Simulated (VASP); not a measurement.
# In2Au (I4/mmm) in VASP: single point with r2SCAN

Aim: the single point of In2Au with r2SCAN.

Program: VASP 6.6.1. These are calculated values, not measurements. Logs are shortened: lines on timing, memory, paths and dates and some standing lists are left out, and cuts for length are marked.

### 1 The cell of the first run

It takes space group I4/mmm (No. 139, tetragonal). Conventional cell: a = 4.552 Å, b = 4.552 Å, c = 6.648 Å, α = 90.00°, β = 90.00°, γ = 90.00°. In (site symmetry -4m2) has 4 Au at 2.82 Å and 6 In at 3.22 to 3.32 Å within 3.7 Å. Au (site symmetry 4/mmm) has 8 In at 2.82 Å within 3.7 Å.

### 2 Single point, r2SCAN (biaxial strain in the a-b plane: -2.0 %)

File POSCAR:

```
In2Au
1.0
    3.2190649588      3.2190649588      0.0000000000
   -3.2190649588      3.2190649588      0.0000000000
    0.0000000000      0.0000000000      6.6483545679
In Au
4 2
Direct
    0.0000000000      0.5000000000      0.7500000000
    0.5000000000      0.0000000000      0.7500000000
    0.5000000000      0.0000000000      0.2500000000
    0.0000000000      0.5000000000      0.2500000000
    0.0000000000      0.0000000000      0.0000000000
    0.5000000000      0.5000000000      0.5000000000
```

File INCAR.step1:

```
ALGO     = Normal         # electronic algorithm
EDIFF    = 1E-4           # SCF threshold, eV
ENCUT    = 520            # plane-wave cutoff, eV
GGA      = PE             # functional
ISMEAR   = 0              # smearing method
LASPH    = T              # aspherical terms in the spheres
LCHARG   = F              # write CHGCAR
LREAL    = F              # projectors in reciprocal space
LWAVE    = T              # write WAVECAR
NBANDS   = 46             # bands
NELM     = 60             # most SCF steps
PREC     = Accurate       # precision mode
SIGMA    = 0.1            # smearing width, eV
```

File INCAR.step2:

```
ALGO     = Normal         # electronic algorithm
EDIFF    = 1E-6           # SCF threshold, eV
ENCUT    = 520            # plane-wave cutoff, eV
ISIF     = 2              # what is computed and relaxed
ISMEAR   = 0              # smearing method
ISTART   = 1            
LASPH    = T              # aspherical terms in the spheres
LCHARG   = F              # write CHGCAR
LMIXTAU  = T            
LREAL    = F              # projectors in reciprocal space
LWAVE    = F              # write WAVECAR
METAGGA  = R2SCAN         # meta-GGA
NBANDS   = 46             # bands
NELM     = 60             # most SCF steps
PREC     = Accurate       # precision mode
SIGMA    = 0.1            # smearing width, eV
```

File KPOINTS:

```
k-points
0
Gamma
  8 8 6
```

Potentials or basis: VASP PAW PBE potentials, release 64 (In_d, Au).

The run is started by

```console
> cat potpaw_PBE.64/In_d/POTCAR potpaw_PBE.64/Au/POTCAR > POTCAR
> cp INCAR.step1 INCAR
> mpirun -np 1 vasp_std > vasp.out
> cp INCAR.step2 INCAR
> mpirun -np 1 vasp_std > vasp.out
```

OUTCAR:

```text
EDIFF = 1E-6
   ENCUT = 520
   ISIF = 2
   ISMEAR = 0
   ISTART = 1
   LASPH = T
   LREAL = F
   METAGGA = R2SCAN
   NELM = 60
   PREC = Accurate

 ion  position               nearest neighbor table
   1  0.000  0.500  0.750-   5 2.82   6 2.82   5 2.82   6 2.82   2 3.22   2 3.22   2 3.22   2 3.22
                             4 3.32   4 3.32
   2  0.500  0.000  0.750-   5 2.82   6 2.82   6 2.82   5 2.82   1 3.22   1 3.22   1 3.22   1 3.22
                             3 3.32   3 3.32
   3  0.500  0.000  0.250-   5 2.82   6 2.82   6 2.82   5 2.82   4 3.22   4 3.22   4 3.22   4 3.22
                             2 3.32   2 3.32
   4  0.000  0.500  0.250-   5 2.82   6 2.82   5 2.82   6 2.82   3 3.22   3 3.22   3 3.22   3 3.22
                             1 3.32   1 3.32
   5  0.000  0.000  0.000-   1 2.82   2 2.82   3 2.82   4 2.82   1 2.82   4 2.82   2 2.82   3 2.82

   6  0.500  0.500  0.500-   1 2.82   2 2.82   3 2.82   4 2.82   2 2.82   3 2.82   1 2.82   4 2.82

  LATTYP: Found a simple tetragonal cell.
 ALAT       =     4.5524453229
 C/A-ratio  =     1.4603919644

  Lattice vectors:

 A1 = (   3.2190649588,   3.2190649588,   0.0000000000)
 A2 = (  -3.2190649588,   3.2190649588,   0.0000000000)
 A3 = (   0.0000000000,   0.0000000000,   6.6483545679)

Analysis of symmetry for initial positions (statically):
=====================================================================
 Subroutine PRICEL returns following result:

  LATTYP: Found a body centered tetragonal cell.
 ALAT       =     4.5524453229
 C/A-ratio  =     1.4603919644

  Lattice vectors:

 A1 = (   3.2190649588,   0.0000000000,  -3.3241772839)
 A2 = (  -3.2190649588,   0.0000000000,  -3.3241772840)
 A3 = (   0.0000000000,   3.2190649588,   3.3241772840)

   2 primitive cells build up your supercell.

 Routine SETGRP: Setting up the symmetry group for a
 simple tetragonal supercell.

 Subroutine GETGRP returns: Found 16 space group operations
 (whereof 16 operations were pure point group operations)
 out of a pool of 16 trial point group operations.

The static configuration has the point symmetry D_4h.

Analysis of symmetry for dynamics (positions and initial velocities):
=====================================================================
 Subroutine PRICEL returns following result:

  LATTYP: Found a body centered tetragonal cell.
 ALAT       =     4.5524453229
 C/A-ratio  =     1.4603919644

  Lattice vectors:

 A1 = (   3.2190649588,   0.0000000000,  -3.3241772839)
 A2 = (  -3.2190649588,   0.0000000000,  -3.3241772840)
[... 111 lines left out ...]
   ENCUT  =  520.0 eV  38.22 Ry    6.18 a.u.   8.46  8.46 12.36*2*pi/ulx,y,z
   NELM   =     60;   NELMIN=  2; NELMDL=  0     # of ELM steps
   EDIFF  = 0.1E-05   stopping-criterion for ELM
   LREAL  =      F    real-space projection
   EDIFFG = 0.1E-04   stopping-criterion for IOM
   NSW    =      0    number of steps for IOM
   IBRION =     -1    ionic relax: 0-MD 1-quasi-New 2-CG
   NFREE  =      0    steps in history (QN), initial steepest desc. (CG)
   ISIF   =      2    stress and relaxation
   ISYM   =      2    0-nonsym 1-usesym 2-fastsym
   POTIM  = 0.5000    time-step for ionic-motion
   TEBEG  =    0.0;   TEEND  =   0.0 temperature during run
   PSTRESS=    0.0 pullay stress
   NELECT =      74.0000    total number of electrons
   NUPDOWN=      -1.0000    fix difference up-down
   EMIN   =  10.00;   EMAX   =-10.00  energy-range for DOS
   EFERMI =   0.00;   METHOD = LEGACY
   ISMEAR =     0;   SIGMA  =   0.10  broadening in eV -4-tet -1-fermi 0-gaus
   EFERMI_NEDOS =   21; number of points for ismear=-14 and -15
   IALGO  =     38    algorithm
   IMIX   =      4    mixing-type and parameters
     AMIX     =   0.40;   BMIX     =  1.00
     AMIX_MAG =   1.60;   BMIX_MAG =  1.00
  volume/ion in A,a.u.               =      22.96       154.97
  Fermi-wavevector in a.u.,A,eV,Ry     =   1.330712  2.514682 24.093134  1.770795
  Thomas-Fermi vector in A             =   2.459778
   LORBIT       =      0    0 simple, 1 ext, 2 COOP (PROOUT), +10 PAW based schemes
   METAGGA = R2SCAN    functional components
   LHFCALC =     F    Hartree Fock is set to
   AEXX    =    0.0000 exact exchange contribution
   IVDW    =     0    specifies the selected vdW correction
   LEPSILON=     F    determine dielectric tensor
   LRPA    =     F    only Hartree local field effects (RPA)
 non-spin polarized calculation
 Gauss-broadening in eV      SIGMA  =   0.10
  energy-cutoff  :      520.00
  volume of cell :      137.79
 maximum number of plane-waves:      3734
 NGX is ok and might be reduce to    36
   NGX = 17   NGY = 17   NGZ = 25

 number of electron      74.0000042 magnetization

 Free energy of the ion-electron system (eV)
  ---------------------------------------------------
  ext. energy  EPLUGINS =         0.00000000
  ---------------------------------------------------
  free energy    TOTEN  =      -193.34186895 eV

  energy without entropy =     -193.33785807  energy(sigma->0) =     -193.33986351

 E-fermi :   8.1042     XC(G=0): -11.6024

 val. band max:        8.0077872404   @ k =   0.2500   0.2500   0.0000
 cond. band min:       8.1083913632   @ k =   0.5000   0.1250   0.3333
 fundamental gap:      0.1006041227
 Fermi energy:         8.1042386304

 k-point     1 :       0.0000    0.0000    0.0000
  band No.  band energies     occupation
      1      -7.5180      2.00000
      2      -7.4688      2.00000
      3      -7.4683      2.00000
      4      -7.4406      2.00000
      5      -7.3514      2.00000
      6      -7.3209      2.00000
[... 1165 lines left out ...]
     45      14.2526      0.00000
     46      14.2526      0.00000

 [... further k-points ...]
[... 5 lines left out ...]
  --------------------------------------------------------------------------------------
  -------------------------------------------------------------------------------------
  Total        2.5535372      2.5535372      0.8309384      0.0000000      0.0000000     -0.0000000
  in kB       29.6926608     29.6926608      9.6621947      0.0000000      0.0000000     -0.0000000
  external PRESSURE =      23.0158387 kB  Pullay stress =       0.0000000 kB

 VOLUME and BASIS-vectors are now :
 -----------------------------------------------------------------------------
  energy-cutoff  :      520.00
  volume of cell :      137.79
      direct lattice vectors                 reciprocal lattice vectors
     3.219064959  3.219064959  0.000000000     0.155324607  0.155324607  0.000000000
    -3.219064959  3.219064959  0.000000000    -0.155324607  0.155324607  0.000000000
     0.000000000  0.000000000  6.648354568     0.000000000  0.000000000  0.150413157

 POSITION                                       TOTAL-FORCE (eV/Angst)
 -----------------------------------------------------------------------------------
     -1.60953      1.60953      4.98627        -0.000000     -0.000000     -0.000000
      1.60953      1.60953      4.98627         0.000000      0.000000      0.000000
      1.60953      1.60953      1.66209        -0.000000     -0.000000     -0.000000
     -1.60953      1.60953      1.66209        -0.000000      0.000000      0.000000
      0.00000      0.00000      0.00000         0.000000     -0.000000      0.000000
      0.00000      3.21906      3.32418         0.000000     -0.000000      0.000000
 -----------------------------------------------------------------------------------
    total drift:                                0.000000      0.000000      0.000000

  FREE ENERGIE OF THE ION-ELECTRON SYSTEM (eV)
  ---------------------------------------------------
  free  energy   TOTEN  =      -193.3418689550 eV

  energy  without entropy=     -193.3378580680  energy(sigma->0) =     -193.33986351
```

It took 29 min on 1 thread of Intel Xeon 8259CL, shared host; peak memory 0.47 GiB.

What came out:

```yaml
Free_energy: -193.3419 eV
Pressure: 2.3 GPa
Band_gap_on_the_k_mesh: zero (bands 37 and 38 overlap by 3.64 eV)
```

Caveat: the cell differs from its parent crystal (biaxial strain in the a-b plane: -2.0 %); the PAW data sets were made with another functional, which shifts forces and pressure a little; spin-orbit coupling is left out, which moves the levels of the heavy elements.

The gap in the log of VASP goes by the Fermi energy; the results here count the filled bands.